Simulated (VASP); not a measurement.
# YSi2 (P6/mmm) in VASP: a series of runs

Runs on YSi2. Level: PBEsol. Tasks: single point, relaxation of cell and atoms.

Program: VASP 6.6.1. These are calculated values, not measurements. Logs are shortened: lines on timing, memory, paths and dates and some standing lists are left out, and cuts for length are marked.

### 1 The cell of the first run

It takes space group P6/mmm (No. 191, hexagonal). Conventional cell: a = 4.062 Å, b = 4.062 Å, c = 3.902 Å, α = 90.00°, β = 90.00°, γ = 120.00°. Within 4.1 Å of Y (site symmetry 6/mmm) lie 12 Si at 3.05 Å and 8 Y at 3.90 to 4.06 Å. Si (site symmetry -6m2) has 3 Si at 2.35 Å and 6 Y at 3.05 Å within 3.1 Å.

### 2 Single point, PBEsol

Input file INCAR:

```
ALGO = Normal ; EDIFF = 1E-6
ENCUT = 520 ; GGA = PS
ISIF = 2 ; ISMEAR = 1
LASPH = T ; LCHARG = F
LREAL = F ; LWAVE = F
NBANDS = 16 ; NELM = 100
PREC = Accurate ; SIGMA = 0.35
```

Input file KPOINTS:

```
k-points
0
Gamma
  12 12 12
```

Input file POSCAR:

```
YSi2
1.0
    4.0624960435      0.0000000000      0.0000000000
   -2.0312480217      3.5182247765      0.0000000000
    0.0000000000      0.0000000000      3.9023792059
Y Si
1 2
Direct
    0.0000000000      0.0000000000      0.0000000000
    0.3333333333      0.6666666667      0.5000000000
    0.6666666667      0.3333333333      0.5000000000
```

Potentials or basis: VASP PAW PBE potentials, release 64 (Y_sv, Si).

On the command line:

```sh
cat potpaw_PBE.64/Y_sv/POTCAR potpaw_PBE.64/Si/POTCAR > POTCAR
mpirun -np 1 vasp_std > vasp.out
```

OUTCAR:

```text
EDIFF = 1E-6
   ENCUT = 520
   GGA = PS
   ISIF = 2
   ISMEAR = 1
   LASPH = T
   LREAL = F
   NELM = 100
   PREC = Accurate

 ion  position               nearest neighbor table
   1  0.000  0.000  0.000-   2 3.05   3 3.05   2 3.05   3 3.05   3 3.05   3 3.05   2 3.05   2 3.05
                             3 3.05   3 3.05   2 3.05   2 3.05
   2  0.333  0.667  0.500-   3 2.35   3 2.35   3 2.35   1 3.05   1 3.05   1 3.05   1 3.05   1 3.05
                             1 3.05
   3  0.667  0.333  0.500-   2 2.35   2 2.35   2 2.35   1 3.05   1 3.05   1 3.05   1 3.05   1 3.05
                             1 3.05

  LATTYP: Found a hexagonal cell.
 ALAT       =     4.0624960435
 C/A-ratio  =     0.9605865862

  Lattice vectors:

 A1 = (   4.0624960435,   0.0000000000,   0.0000000000)
 A2 = (  -2.0312480217,   3.5182247765,   0.0000000000)
 A3 = (   0.0000000000,   0.0000000000,   3.9023792059)

Analysis of symmetry for initial positions (statically):
=====================================================================
 Subroutine PRICEL returns:
 Original cell was already a primitive cell.

 Routine SETGRP: Setting up the symmetry group for a
 hexagonal supercell.

 Subroutine GETGRP returns: Found 24 space group operations
 (whereof 24 operations were pure point group operations)
 out of a pool of 24 trial point group operations.

The static configuration has the point symmetry D_6h.

Analysis of symmetry for dynamics (positions and initial velocities):
=====================================================================
 Subroutine PRICEL returns:
 Original cell was already a primitive cell.

 Routine SETGRP: Setting up the symmetry group for a
 hexagonal supercell.

 Subroutine GETGRP returns: Found 24 space group operations
 (whereof 24 operations were pure point group operations)
 out of a pool of 24 trial point group operations.

The dynamic configuration has the point symmetry D_6h.

 Subroutine INISYM returns: Found 24 space group operations
 (whereof 24 operations are pure point group operations),
 and found     1 'primitive' translations

----------------------------------------------------------------------------------------

                                     Primitive cell

  volume of cell :      55.7758

  direct lattice vectors                    reciprocal lattice vectors
     4.062496044  0.000000000  0.000000000     0.246154086  0.142117128  0.000000000
    -2.031248022  3.518224776  0.000000000     0.000000000  0.284234255  0.000000000
     0.000000000  0.000000000  3.902379206     0.000000000  0.000000000  0.256253928

  length of vectors
     4.062496044  4.062496044  3.902379206     0.284234255  0.284234255  0.256253928

  position of ions in fractional coordinates (direct lattice)
     0.000000000  0.000000000  0.000000000
     0.333333333  0.666666667  0.500000000
     0.666666667  0.333333333  0.500000000

  ion indices of the primitive-cell ions
   primitive index   ion index
                 1           1
                 2           2
                 3           3

----------------------------------------------------------------------------------------

 KPOINTS: k-points

Automatic generation of k-mesh.
 Grid dimensions read from file:
 generate k-points for:   12   12   12

 Generating k-lattice:

  Cartesian coordinates                     Fractional coordinates (reciprocal lattice)
     0.020512840  0.011843094  0.000000000     0.083333333 -0.000000000  0.000000000
     0.000000000  0.023686188  0.000000000     0.000000000  0.083333333  0.000000000
     0.000000000  0.000000000  0.021354494     0.000000000  0.000000000  0.083333333

  Length of vectors
     0.023686188  0.023686188  0.021354494

  Shift w.r.t. Gamma in fractional coordinates (k-lattice)
     0.000000000  0.000000000  0.000000000

 Subroutine IBZKPT returns following result:
 ===========================================

 Found    133 irreducible k-points:

 Following reciprocal coordinates:
            Coordinates               Weight
  0.000000  0.000000  0.000000      1.000000
  0.083333  0.000000  0.000000      6.000000
  0.166667  0.000000  0.000000      6.000000
  0.250000  0.000000  0.000000      6.000000
  0.333333  0.000000  0.000000      6.000000
  0.416667  0.000000  0.000000      6.000000
[... 16 lines left out ...]
  0.250000  0.000000  0.083333     12.000000
  0.333333  0.000000  0.083333     12.000000
 [... further k-points ...]
   k-points           NKPTS =    133   k-points in BZ     NKDIM =    133   number of bands    NBANDS=     16
   number of dos      NEDOS =    301   number of ions     NIONS =      3
   total plane-waves  NPLWV =  27000
   dimension x,y,z NGX =    30 NGY =   30 NGZ =   30
   dimension x,y,z NGXF=    60 NGYF=   60 NGZF=   60
   ions per type =               1   2
   NGX,Y,Z   is equivalent  to a cutoff of  12.28, 12.28, 12.78 a.u.
   NGXF,Y,Z  is equivalent  to a cutoff of  24.55, 24.55, 25.56 a.u.
 SYSTEM =  unknown system
   PREC   = accura    normal or accurate (medium, high low for compatibility)
   ISTART =      0    job   : 0-new  1-cont  2-samecut
   ICHARG =      2    charge: 1-file 2-atom 10-const
   ISPIN  =      1    spin polarized calculation?
   LNONCOLLINEAR =      F non collinear calculations
   LSORBIT =      F    spin-orbit coupling
   LASPH  =      T    aspherical Exc in radial PAW
   ENCUT  =  520.0 eV  38.22 Ry    6.18 a.u.   7.55  7.55  7.26*2*pi/ulx,y,z
   NELM   =    100;   NELMIN=  2; NELMDL= -5     # of ELM steps
   EDIFF  = 0.1E-05   stopping-criterion for ELM
   LREAL  =      F    real-space projection
   EDIFFG = 0.1E-04   stopping-criterion for IOM
   NSW    =      0    number of steps for IOM
   IBRION =     -1    ionic relax: 0-MD 1-quasi-New 2-CG
   NFREE  =      0    steps in history (QN), initial steepest desc. (CG)
   ISIF   =      2    stress and relaxation
   ISYM   =      2    0-nonsym 1-usesym 2-fastsym
   POTIM  = 0.5000    time-step for ionic-motion
   TEBEG  =    0.0;   TEEND  =   0.0 temperature during run
   PSTRESS=    0.0 pullay stress
   NELECT =      19.0000    total number of electrons
   NUPDOWN=      -1.0000    fix difference up-down
   EMIN   =  10.00;   EMAX   =-10.00  energy-range for DOS
   EFERMI =   0.00;   METHOD = LEGACY
   ISMEAR =     1;   SIGMA  =   0.35  broadening in eV -4-tet -1-fermi 0-gaus
   EFERMI_NEDOS =   21; number of points for ismear=-14 and -15
   IALGO  =     38    algorithm
   IMIX   =      4    mixing-type and parameters
     AMIX     =   0.40;   BMIX     =  1.00
     AMIX_MAG =   1.60;   BMIX_MAG =  1.00
  volume/ion in A,a.u.               =      18.59       125.46
  Fermi-wavevector in a.u.,A,eV,Ry     =   1.143345  2.160609 17.786055  1.307238
  Thomas-Fermi vector in A             =   2.280041
   LORBIT       =      0    0 simple, 1 ext, 2 COOP (PROOUT), +10 PAW based schemes
   GGA     = PS    functional components
   LHFCALC =     F    Hartree Fock is set to
   AEXX    =    0.0000 exact exchange contribution
   IVDW    =     0    specifies the selected vdW correction
   LEPSILON=     F    determine dielectric tensor
   LRPA    =     F    only Hartree local field effects (RPA)
 non-spin polarized calculation
 Methfessel and Paxton  Order N= 1 SIGMA  =   0.35
  energy-cutoff  :      520.00
  volume of cell :       55.78
 maximum number of plane-waves:      1529
   NGX = 15   NGY = 15   NGZ = 15

 number of electron      18.9999999 magnetization

 Free energy of the ion-electron system (eV)
  ---------------------------------------------------
  ext. energy  EPLUGINS =         0.00000000
  ---------------------------------------------------
  free energy    TOTEN  =       -20.17149505 eV

  energy without entropy =      -20.16721239  energy(sigma->0) =      -20.17006749

 E-fermi :   7.2143     XC(G=0): -10.7736

 val. band max:        7.2127507454   @ k =   0.1667   0.1667   0.5000
 cond. band min:       7.2216944618   @ k =   0.1667   0.0000   0.0000
 fundamental gap:      0.0089437164
 Fermi energy:         7.2143082638

 k-point     1 :       0.0000    0.0000    0.0000
  band No.  band energies     occupation
      1     -35.2477      2.00000
      2     -15.2809      2.00000
      3     -15.2762      2.00000
      4     -15.2762      2.00000
      5      -4.9862      2.00000
      6       3.7038      2.00000
[... 8 lines left out ...]
     15      11.1107     -0.00000
     16      11.1548     -0.00000

 k-point     2 :       0.0833    0.0000    0.0000
  band No.  band energies     occupation
      1     -35.2470      2.00000
      2     -15.2892      2.00000
      3     -15.2790      2.00000
      4     -15.2790      2.00000
      5      -4.8969      2.00000
      6       3.1025      2.00000
[... 8 lines left out ...]
     15      11.0757     -0.00000
     16      11.2773     -0.00000

 k-point     3 :       0.1667    0.0000    0.0000
  band No.  band energies     occupation
      1     -35.2451      2.00000
      2     -15.3245      2.00000
      3     -15.2866      2.00000
      4     -15.2740      2.00000
      5      -4.6337      2.00000
      6       2.0383      2.00000
[... 8 lines left out ...]
     15      10.9021     -0.00000
     16      11.7549     -0.00000

 k-point     4 :       0.2500    0.0000    0.0000
  band No.  band energies     occupation
      1     -35.2426      2.00000
      2     -15.3720      2.00000
      3     -15.2970      2.00000
      4     -15.2672      2.00000
      5      -4.2104      2.00000
      6       0.9457      2.00000
[... 8 lines left out ...]
     15      10.6840     -0.00000
     16      12.1585     -0.00000

 k-point     5 :       0.3333    0.0000    0.0000
  band No.  band energies     occupation
      1     -35.2400      2.00000
      2     -15.4186      2.00000
      3     -15.3074      2.00000
      4     -15.2603      2.00000
      5      -3.6494      2.00000
      6      -0.0936      2.00000
[... 8 lines left out ...]
     15      11.6858     -0.00000
     16      12.6838     -0.00000

 k-point     6 :       0.4167    0.0000    0.0000
  band No.  band energies     occupation
      1     -35.2381      2.00000
      2     -15.4521      2.00000
      3     -15.3149      2.00000
      4     -15.2553      2.00000
      5      -2.9940      2.00000
      6      -1.0330      2.00000
[... 8 lines left out ...]
     15      11.6124     -0.00000
     16      13.4723     -0.00000
[... 267 lines left out ...]
 k-point    21 :       0.0833    0.0000    0.0833
  band No.  band energies     occupation
      1     -35.2464      2.00000
      2     -15.2949      2.00000
      3     -15.2870      2.00000
      4     -15.2776      2.00000
      5      -4.8366      2.00000
      6       3.1443      2.00000
[... 8 lines left out ...]
     15      10.6442     -0.00000
     16      10.9383     -0.00000

 k-point    22 :       0.1667    0.0000    0.0833
  band No.  band energies     occupation
      1     -35.2445      2.00000
      2     -15.3232      2.00000
      3     -15.2881      2.00000
      4     -15.2852      2.00000
      5      -4.5791      2.00000
      6       2.0719      2.00000
[... 8 lines left out ...]
     15      10.6698     -0.00000
     16      11.4356     -0.00000

 k-point    23 :       0.2500    0.0000    0.0833
  band No.  band energies     occupation
      1     -35.2420      2.00000
      2     -15.3700      2.00000
      3     -15.2955      2.00000
      4     -15.2809      2.00000
      5      -4.1649      2.00000
      6       0.9732      2.00000
[... 8 lines left out ...]
     15      10.9245     -0.00000
     16      12.0336     -0.00000

 k-point    24 :       0.3333    0.0000    0.0833
  band No.  band energies     occupation
      1     -35.2394      2.00000
      2     -15.4160      2.00000
      3     -15.3058      2.00000
      4     -15.2735      2.00000
      5      -3.6163      2.00000
      6      -0.0666      2.00000
[... 8 lines left out ...]
     15      11.6748     -0.00000
     16      12.3746     -0.00000

 [... further k-points ...]

------------------------ aborting loop because EDIFF is reached ----------------------------------------

  FORCE on cell =-STRESS in cart. coord.  units (eV):
  Direction    XX          YY          ZZ          XY          YZ          ZX
  --------------------------------------------------------------------------------------
  -------------------------------------------------------------------------------------
  Total        0.0320177      0.0320177     -0.0402281      0.0000000     -0.0000000      0.0000000
  in kB        0.9197192      0.9197192     -1.1555638      0.0000000     -0.0000000      0.0000000
  external PRESSURE =       0.2279582 kB  Pullay stress =       0.0000000 kB

 VOLUME and BASIS-vectors are now :
 -----------------------------------------------------------------------------
  energy-cutoff  :      520.00
  volume of cell :       55.78
      direct lattice vectors                 reciprocal lattice vectors
     4.062496044  0.000000000  0.000000000     0.246154086  0.142117128  0.000000000
    -2.031248022  3.518224776  0.000000000     0.000000000  0.284234255  0.000000000
     0.000000000  0.000000000  3.902379206     0.000000000  0.000000000  0.256253928

 POSITION                                       TOTAL-FORCE (eV/Angst)
 -----------------------------------------------------------------------------------
      0.00000      0.00000      0.00000        -0.000000      0.000000      0.000000
     -0.00000      2.34548      1.95119         0.000000      0.000000      0.000000
      2.03125      1.17274      1.95119        -0.000000      0.000000     -0.000000
 -----------------------------------------------------------------------------------
    total drift:                                0.000000     -0.000000      0.000000

  FREE ENERGIE OF THE ION-ELECTRON SYSTEM (eV)
  ---------------------------------------------------
  free  energy   TOTEN  =       -20.1714950489 eV

  energy  without entropy=      -20.1672123852  energy(sigma->0) =      -20.17006749
```

It took 61 s on 1 thread of Intel Xeon 8481C, shared host; peak memory 0.28 GiB.

Results:

- Free energy: -20.1715 eV
- Pressure: 0.0 GPa
- Band gap on the k mesh: zero (an odd number of electrons rules out a gap without spin polarisation)

Caveat: the PAW data sets were made with another functional, which shifts forces and pressure a little; an odd number of electrons without spin polarisation forces a metal; a magnetic or distorted state may lie lower.

### 3 Relaxation of cell and atoms, PBEsol

This run uses another cell than the first one, of 18.50 Å³/atom.

Input file INCAR:

```
  ALGO = Normal
  EDIFF = 1E-6
  EDIFFG = -0.005
  ENCUT = 600
  GGA = PS
  IBRION = 2
  ISIF = 3
  ISMEAR = 0
  LASPH = T
  LCHARG = F
  LREAL = F
  LWAVE = F
  NELM = 60
  NSW = 100
  PREC = Accurate
  SIGMA = 0.1
```

KPOINTS is that of step 2.

Input file POSCAR:

```
YSi2
1.0
    4.0504620251      0.0000000000      0.0000000000
   -2.0252310125      3.5078030108      0.0000000000
    0.0000000000      0.0000000000      3.9055218076
Y Si
1 2
Direct
    0.0000000000      0.0000000000      0.0000000000
    0.3333333333      0.6666666667      0.5000000000
    0.6666666667      0.3333333333      0.5000000000
```

Potentials or basis: VASP PAW PBE potentials, release 64 (Y_sv, Si).

On the command line:

```sh
cat potpaw_PBE.64/Y_sv/POTCAR potpaw_PBE.64/Si/POTCAR > POTCAR
mpirun -np 1 vasp_std > vasp.out
```

Run time: 3.2 min. Hardware: 1 thread of Intel Xeon 8481C, shared host; peak memory 0.3 GiB.

Results (log left out):

- Free energy: -20.1747 eV
- Relaxed volume: 18.60 Å³/atom
- Relaxed cell: a = 4.064 Å, b = 4.064 Å, c = 3.902 Å, α = 90.00°, β = 90.00°, γ = 120.00°
- Space group after relaxing (to 0.1 Å): P6/mmm (No. 191)
- Energy gained by relaxing: 0.2 meV/atom
- Ionic steps: 8
- Pressure after relaxing: 0.0 GPa
- Band gap on the k mesh: zero (an odd number of electrons rules out a gap without spin polarisation)

The path:
| step | energy change (eV) | largest force (eV/Å) | pressure (GPa) | volume (Å³) |
| --- | --- | --- | --- | --- |
| 1 | 0.0000 | 0.0000 | 0.54 | 55.49 |
| 2 | -0.0005 | 0.0000 | -0.32 | 55.99 |
| 3 | -0.0006 | 0.0000 | -0.04 | 55.82 |
| 4 | -0.0006 | 0.0000 | -0.01 | 55.83 |
| 5 | -0.0006 | 0.0000 | -0.19 | 55.91 |
| 6 | -0.0006 | 0.0000 | -0.06 | 55.84 |
| 7 | -0.0007 | 0.0000 | -0.04 | 55.82 |
| 8 | -0.0007 | 0.0000 | -0.02 | 55.80 |

Final structure:
```yaml
crystal:
  lattice:
    - [4.06369, 0.00000, 0.00000]
    - [-2.03184, 3.51926, 0.00000]
    - [0.00000, 0.00000, 3.90206]
  atoms:
    - { symbol: Y, position: [0.00000, 0.00000, 0.00000] }
    - { symbol: Si, position: [0.33333, 0.66667, 0.50000] }
    - { symbol: Si, position: [0.66667, 0.33333, 0.50000] }
```

Levels at points of the mesh, in eV from the Fermi level:
```
           k point  band 8  band 9  band 10  band 11  band 12  band 13
(0.00, 0.00, 0.00)   -2.02   -1.43    -1.21     1.06     1.06     2.62
(0.50, 0.00, 0.00)   -2.70   -2.31     1.09     1.63     2.85     2.90
(0.00, 0.00, 0.50)   -2.50   -1.22    -1.22    -0.03     0.54     0.54
(0.50, 0.00, 0.50)   -3.43   -3.25    -0.27     3.55     3.65     4.09
```

Caveat: the PAW data sets were made with another functional, which shifts forces and pressure a little; an odd number of electrons without spin polarisation forces a metal; a magnetic or distorted state may lie lower. Zero-point motion and thermal expansion aren't in these numbers.
